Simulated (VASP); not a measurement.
## How U changes TaMn

What does DFT+U do to TaMn? The cell is invented: it takes the structure of a Materials Project entry for VCr (space group 65 there), with all of its atoms replaced by other elements, volume scaled by an estimate. It may not be a known or stable phase.

Program: VASP 6.6.1. Level of theory: PBE, spin-polarised from a ferromagnetic start (one magnetic atom a cell); plane waves and PAW (Ta, Mn), in the first sound run; inputs show where later runs differ. Results are calculated unless marked as measured.

### 1. Starting point

It takes space group Cmmm (No. 65, orthorhombic). Conventional cell: a = 3.055 Å, b = 4.421 Å, c = 4.212 Å, α = 90.00°, β = 90.00°, γ = 90.00°. Nearest to Ta lie 4 Mn at 2.60 Å and 4 Ta at 2.69 Å. Mn has 4 Ta at 2.60 Å and 4 Mn at 2.69 Å nearest. It derives from VCr. it takes the structure of a Materials Project entry for VCr (space group 65 there), with all of its atoms replaced by other elements, volume scaled by an estimate. Farther neighbours are not listed.

As a file:

```xyz
2
Lattice="1.5276 -2.2107 0.0000 1.5276 2.2107 0.0000 0.0000 0.0000 4.2121" Properties=species:S:1:pos:R:3 pbc="T T T"
Ta    1.5276    0.0000    2.1061
Mn    0.0000    0.0000    0.0000
```

### 2. Relax in the ferromagnetic state

All later runs share one geometry, relaxed here from a start with parallel moments.

File INCAR:

```
SYSTEM = TaMn
PREC = Accurate
ENCUT = 350
EDIFF = 1E-05
NELM = 120
ISMEAR = 1
SIGMA = 0.1
LREAL = .FALSE.
ALGO = Normal
GGA = PE
NBANDS = 13
ISPIN = 2
MAGMOM = 0 4
LMAXMIX = 4
LORBIT = 11
LWAVE = .FALSE.
LCHARG = .FALSE.
IBRION = 2
NSW = 40
ISIF = 3
EDIFFG = -0.02
POTIM = 0.4
```

File POSCAR:

```
TaMn
1.0
    1.5276110000     -2.2106570000      0.0000000000
    1.5276110000      2.2106570000      0.0000000000
    0.0000000000      0.0000000000      4.2121010000
Ta Mn
1 1
Direct
    0.5000000000      0.5000000000      0.5000000000
    0.0000000000      0.0000000000      0.0000000000
```

File KPOINTS:

```
Automatic mesh
0
Gamma
9 9 5
0 0 0
```

PAW data sets: Ta and Mn (PBE family, release 64).

Launch:

```sh
mpirun -np 1 vasp_std
```

What it wrote:

```text
[banner, memory and clock lines left out]
running    1 mpi-ranks, on    1 nodes
 distrk:  each k-point on    1 cores,    1 groups
 distr:  one band on    1 cores,    1 groups

 POSCAR found type information on POSCAR TaMn
 POSCAR found :  2 types and       2 ions
 LDA part: xc-table for (Slater+PW92), standard interpolation
 POSCAR, INCAR and KPOINTS ok, starting setup
 FFT: planning ... GRIDC
 FFT: planning ... GRID_SOFT
 FFT: planning ... GRID
 WAVECAR not read
 entering main loop
       N       E                     dE             d eps       ncg     rms          rms(c)
DAV:   1     0.286510400235E+02    0.28651E+02   -0.42436E+03  4140   0.701E+02
DAV:   2    -0.199364859427E+02   -0.48588E+02   -0.42704E+02  4100   0.153E+02
DAV:   3    -0.225624033295E+02   -0.26259E+01   -0.24297E+01  5256   0.392E+01
DAV:   4    -0.226219821794E+02   -0.59579E-01   -0.59480E-01  4511   0.555E+00
DAV:   5    -0.226234311386E+02   -0.14490E-02   -0.14489E-02  5644   0.873E-01    0.246E+01
DAV:   6    -0.354287269076E+02   -0.12805E+02   -0.11971E+02  5224   0.130E+02    0.404E+01
DAV:   7    -0.209312799686E+02    0.14497E+02   -0.87137E+01  5445   0.101E+02    0.109E+01
DAV:   8    -0.207551082747E+02    0.17617E+00   -0.11353E+00  5265   0.115E+01    0.545E+00
DAV:   9    -0.206865394067E+02    0.68569E-01   -0.18787E-01  5487   0.558E+00    0.285E+00
DAV:  10    -0.206743238908E+02    0.12216E-01   -0.14973E-02  5426   0.972E-01    0.131E+00
DAV:  11    -0.206731074515E+02    0.12164E-02   -0.29602E-03  5430   0.429E-01    0.476E-01
DAV:  12    -0.206731886281E+02   -0.81177E-04   -0.12423E-03  5425   0.375E-01    0.218E-01
DAV:  13    -0.206732866207E+02   -0.97993E-04   -0.57495E-04  6171   0.258E-01    0.869E-02
DAV:  14    -0.206733030550E+02   -0.16434E-04   -0.59984E-05  2492   0.791E-02    0.528E-02
DAV:  15    -0.206733292594E+02   -0.26204E-04   -0.20830E-04  5243   0.120E-01    0.265E-02
DAV:  16    -0.206733320157E+02   -0.27563E-05   -0.28338E-05  2623   0.417E-02
   1 F= -.20673332E+02 E0= -.20673706E+02  d E =-.206733E+02  mag=     0.1902
 curvature:   0.00 expect dE= 0.000E+00 dE for cont linesearch  0.000E+00
 trial: gam= 0.00000 g(F)=  0.000E+00 g(S)=  0.926E-01 ort = 0.000E+00 (trialstep = 0.100E+01)
 search vector abs. value=  0.926E-01
 bond charge predicted
       N       E                     dE             d eps       ncg     rms          rms(c)
DAV:   1    -0.210968653783E+02   -0.42354E+00   -0.72485E+00  4704   0.334E+01    0.697E+00
DAV:   2    -0.256851323908E+02   -0.45883E+01   -0.37604E+01  6030   0.765E+01    0.193E+01
DAV:   3    -0.207349241979E+02    0.49502E+01   -0.14869E+01  5381   0.450E+01    0.183E+00
DAV:   4    -0.207201731860E+02    0.14751E-01   -0.30739E-01  5639   0.468E+00    0.725E-01
DAV:   5    -0.207161224115E+02    0.40508E-02   -0.19036E-02  6005   0.120E+00    0.279E-01
DAV:   6    -0.207160051799E+02    0.11723E-03   -0.66533E-04  4971   0.257E-01    0.139E-01
DAV:   7    -0.207159946502E+02    0.10530E-04   -0.36881E-04  5419   0.205E-01    0.812E-02
DAV:   8    -0.207160956165E+02   -0.10097E-03   -0.40990E-04  5728   0.199E-01    0.641E-02
DAV:   9    -0.207162435355E+02   -0.14792E-03   -0.83788E-04  6110   0.267E-01    0.709E-02
DAV:  10    -0.207163435158E+02   -0.99980E-04   -0.43906E-04  6076   0.194E-01    0.739E-02
DAV:  11    -0.207163482223E+02   -0.47064E-05   -0.45000E-06  2065   0.180E-02
   2 F= -.20716348E+02 E0= -.20716225E+02  d E =-.430162E-01  mag=     0.2768
[... from here on, the cycles between the ionic steps are left out ...]
   3 F= -.20719208E+02 E0= -.20719655E+02  d E =-.458758E-01  mag=     0.4899
   4 F= -.20738448E+02 E0= -.20738669E+02  d E =-.192400E-01  mag=     0.4475
   5 F= -.20740251E+02 E0= -.20740498E+02  d E =-.210428E-01  mag=     0.4642
   6 F= -.20740227E+02 E0= -.20740478E+02  d E =-.210191E-01  mag=     0.4671
   7 F= -.20740365E+02 E0= -.20740634E+02  d E =-.138169E-03  mag=     0.4724
   8 F= -.20740291E+02 E0= -.20740588E+02  d E =-.643144E-04  mag=     0.4878
   9 F= -.20740420E+02 E0= -.20740725E+02  d E =-.193179E-03  mag=     0.4838
  10 F= -.20740416E+02 E0= -.20740712E+02  d E =-.188902E-03  mag=     0.4802
 curvature:  -1.47 expect dE=-0.216E-03 dE for cont linesearch -0.145E-05
 trial: gam= 0.75546 g(F)=  0.422E-61 g(S)=  0.147E-03 ort = 0.135E-04 (trialstep = 0.752E+00)
 search vector abs. value=  0.272E-03
 bond charge predicted
       N       E                     dE             d eps       ncg     rms          rms(c)
DAV:   1    -0.207407004895E+02   -0.28439E-03   -0.91646E-03  4513   0.132E+00    0.197E-01
DAV:   2    -0.207433871088E+02   -0.26866E-02   -0.21385E-02  5640   0.180E+00    0.585E-01
DAV:   3    -0.207404296697E+02    0.29574E-02   -0.14899E-02  5759   0.144E+00    0.449E-02
DAV:   4    -0.207404265172E+02    0.31525E-05   -0.89048E-05  4440   0.920E-02
  11 F= -.20740427E+02 E0= -.20740716E+02  d E =-.107475E-04  mag=     0.4796
 trial-energy change:   -0.000011  1 .order   -0.000034   -0.000118    0.000049
 step:   0.5303(harm=  0.5303)  dis= 0.00000  next Energy=   -20.740457 (dE=-0.417E-04)
 reached required accuracy - stopping structural energy minimisation
```

Run time: 3 min. Hardware: 1 MPI rank of AMD EPYC 7R43, shared host; peak memory 0.12 GiB.

The logs omit lines about the potential files and the build; timing stands in the text.

OUTCAR, selected parts (step 2):

```text
ion  position               nearest neighbor table
   1  0.500  0.500  0.500-   2 2.60   2 2.60   2 2.60   2 2.60   2 3.05   2 3.05   2 3.05   2 3.05

  LATTYP: Found a base centered orthorhombic cell.
 ALAT       =     3.0552220000
 B/A-ratio  =     1.4471334653
 C/A-ratio  =     1.3786562810

 Subroutine GETGRP returns: Found  8 space group operations
 (whereof  8 operations were pure point group operations)

The static configuration has the point symmetry D_2h.

 Found     75 irreducible k-points:

   k-points           NKPTS =     75   k-points in BZ     NKDIM =     75   number of bands    NBANDS=     13

   dimension x,y,z NGX =    16 NGY =   16 NGZ =   28
   dimension x,y,z NGXF=    32 NGYF=   32 NGZF=   56

   ENCUT  =  350.0 eV  25.72 Ry    5.07 a.u.   4.10  4.10  6.43*2*pi/ulx,y,z

   NELECT =      12.0000    total number of electrons

 k-points in reciprocal lattice and weights: Automatic mesh
   0.00000000  0.00000000  0.00000000       0.002
   0.11111111  0.00000000  0.00000000       0.010
   0.22222222 -0.00000000  0.00000000       0.010
   0.33333333  0.00000000  0.00000000       0.010
   0.44444444 -0.00000000  0.00000000       0.010
   0.11111111  0.11111111  0.00000000       0.005
   0.22222222  0.11111111  0.00000000       0.010
   0.33333333  0.11111111  0.00000000       0.010
   0.44444444  0.11111111  0.00000000       0.010
[...]
0.44444444  0.44444444  0.40000000       0.010
  -0.44444444  0.44444444  0.40000000       0.010

 average (electrostatic) potential at core
       1 -34.6566       2 -43.3448

 E-fermi :   6.2913

 spin component 1
 k-point     1 :       0.0000    0.0000    0.0000
  band No.  band energies     occupation
    ...
      2       1.8046      1.00000
      3       3.9454      1.00000
      4       4.6484      1.00000
      5       5.2437      1.00000
      6       6.1523      1.03212
      7       6.5402     -0.00121
      8       7.1189     -0.00000
      9       9.0274      0.00000
     10      10.0732      0.00000
     11      10.9900      0.00000
    ...

 k-point     2 :       0.1111    0.0000    0.0000
  band No.  band energies     occupation
    ...
      2       2.1042      1.00000
      3       3.9820      1.00000
      4       4.6609      1.00000
      5       5.2572      1.00000
      6       5.9899      1.00009
      7       6.5315     -0.00178
      8       7.2066     -0.00000
      9       8.1339     -0.00000
     10       9.9919      0.00000
     11      11.0168      0.00000
    ...

 k-point     3 :       0.2222   -0.0000    0.0000
  band No.  band energies     occupation
    ...
      2       2.8853      1.00000
      3       3.9728      1.00000
      4       4.6680      1.00000
      5       5.1464      1.00000
      6       5.5717      1.00000
      7       6.3960     -0.02930
      8       6.8977     -0.00000
      9       7.8339     -0.00000
     10      10.1829      0.00000
     11      10.6763      0.00000
    ...

 k-point     4 :       0.3333    0.0000    0.0000
  band No.  band energies     occupation
    ...
      3       4.0438      1.00000
      4       4.6027      1.00000
      5       4.9095      1.00000
      6       5.0154      1.00000
      7       6.1794      1.03349
      8       6.4099     -0.03522
      9       8.6190      0.00000
     10      10.2702      0.00000
     11      10.9944      0.00000
     12      14.9668      0.00000
    ...

 k-point     5 :       0.4444   -0.0000    0.0000
  band No.  band energies     occupation
    ...
      3       4.4704      1.00000
      4       4.6294      1.00000
      5       4.6680      1.00000
      6       4.8459      1.00000
      7       5.9737      1.00003
      8       6.3710      0.01081
      9       8.8692      0.00000
     10      10.0101      0.00000
     11      11.4817      0.00000
     12      15.1809      0.00000
    ...

 k-point     6 :       0.1111    0.1111    0.0000
  band No.  band energies     occupation
    ...
      2       2.6618      1.00000
      3       3.8277      1.00000
      4       4.8693      1.00000
      5       5.5428      1.00000
      6       5.9081      1.00000
      7       6.3398      0.13823
      8       7.1556     -0.00000
      9       7.1722     -0.00000
     10      10.1919      0.00000
     11      10.6458      0.00000
    ...

  Total        0.0280248      0.0289620      0.0288893     -0.0000000      0.0000000      0.0000000
  in kB        1.5438147      1.5954436      1.5914349     -0.0000000      0.0000000      0.0000000
  external PRESSURE =       1.5768977 kB  Pullay stress =       0.0000000 kB

  energy-cutoff  :      350.00
  volume of cell :       29.08
      direct lattice vectors                 reciprocal lattice vectors
     1.580399817 -2.297120396  0.000000000     0.316375638 -0.217663820  0.000000000
     1.580399817  2.297120396  0.000000000     0.316375638  0.217663820  0.000000000
     0.000000000  0.000000000  4.005690871     0.000000000  0.000000000  0.249644826

 POSITION                                       TOTAL-FORCE (eV/Angst)
 -----------------------------------------------------------------------------------
      1.58040      0.00000      2.00285         0.000000      0.000000      0.000000
      3.16080      0.00000      0.00000         0.000000      0.000000      0.000000
 -----------------------------------------------------------------------------------
    total drift:                                0.000000     -0.000000     -0.000000

  FREE ENERGIE OF THE ION-ELECTRON SYSTEM (eV)
  ---------------------------------------------------
  free  energy   TOTEN  =       -20.7404265172 eV

  energy  without entropy=      -20.7412946892  energy(sigma->0) =      -20.74071591

 reached required accuracy - stopping structural energy minimisation

 total charge
# of ion       s       p       d       tot
------------------------------------------
    1        0.770   0.804   3.474   5.048
    2        0.376   0.382   5.116   5.873
--------------------------------------------------
tot          1.146   1.186   8.590  10.921

 magnetization (x)
# of ion       s       p       d       tot
------------------------------------------
    1       -0.014  -0.039  -0.215  -0.268
    2        0.002  -0.007   0.726   0.721
--------------------------------------------------
tot         -0.012  -0.046   0.511   0.453

[... 6 further parts left out ...]
```

CONTCAR:

```
TaMn
   1.00000000000000
     1.5803998168884537   -2.2971203962684181    0.0000000000000000
     1.5803998168884537    2.2971203962684181    0.0000000000000000
     0.0000000000000000    0.0000000000000000    4.0056908714343464
  Ta              Mn
     1     1
Direct
     0.5000000000000000    0.5000000000000000    0.5000000000000000
     1.0000000000000000    1.0000000000000000    0.0000000000000000
```

The magnetic state follows from one typed start and may not be the lowest. The k-mesh is coarse for a metal. LASPH is off, so gradient terms of the non-spherical density inside the spheres are left out; for open d or f shells this can shift gaps and moments. The data sets Ta and Mn keep the semicore shell frozen, which is cheaper and a little less accurate. The run keeps the 8 symmetry operations of its start, so it cannot find a distortion of lower symmetry.

Step by step:

```tsv
step	energy less that of the first step (eV)	largest force (eV/Å)	pressure (GPa)	volume (Å³)
1	0.0000	0.0000	3.79	28.45
2	-0.0430	0.0000	-3.57	29.55
3	-0.0459	0.0000	-4.26	29.68
4	-0.0651	0.0000	1.52	28.92
5	-0.0669	0.0000	0.22	29.09
6	-0.0669	0.0000	0.07	29.10
7	-0.0670	0.0000	0.16	29.12
8	-0.0670	0.0000	-0.30	29.18
9	-0.0671	0.0000	-0.44	29.15
10	-0.0671	0.0000	-0.26	29.13
11	-0.0671	0.0000	0.16	29.08
```

```tsv
conventional cell, symmetrised	before	after	change
a (Å)	3.055	3.161	+3.5 %
b (Å)	4.421	4.594	+3.9 %
c (Å)	4.212	4.006	-4.9 %
volume (Å³/atom)	14.22	14.54	+2.2 %
```

The relaxed structure:

```
Ta Mn
1.0
     1.58040   -2.29712    0.00000
     1.58040    2.29712    0.00000
     0.00000    0.00000    4.00569
Ta Mn
1 1
Cartesian
  1.5804 0.0000 2.0028
  0.0000 0.0000 0.0000
```

This step gave:

- electronic cycles: 82
- electrons: 12
- free energy (TOTEN): -20.74 eV
- energy at zero smearing: -20.74 eV
- Fermi energy: 6.291 eV
- moment of the cell, from the last line of the log: 0.4796 μB
- metallic: yes

Spin moment in the PAW sphere by atom:

```tsv
atom	spin moment in the PAW sphere (μB)
Ta1	-0.268
Mn2	0.721
```

The run ended after 11 ionic steps, 0.067 eV below its first step, once forces and stress met EDIFFG = -0.02.

[end of part 1 of 4]

[Lines on the potential files, build, host, timing and source positions are cut from VASP's logs without a mark.]

[Logs are printed without paths, hosts, clocks, repeated set-up lines and the standing remarks that a program may print on its own settings, such as how far it seeks lower states.]

[Hosts, paths, dates, database ids (printed as entryN), source tags and the programs' standing remarks are cut or masked in the printed files.]

[Runs that stopped without an error message from VASP are left out.]

[In band tables of VASP the shares of atoms and orbitals are scaled to a sum of 1 inside the atoms' spheres.]
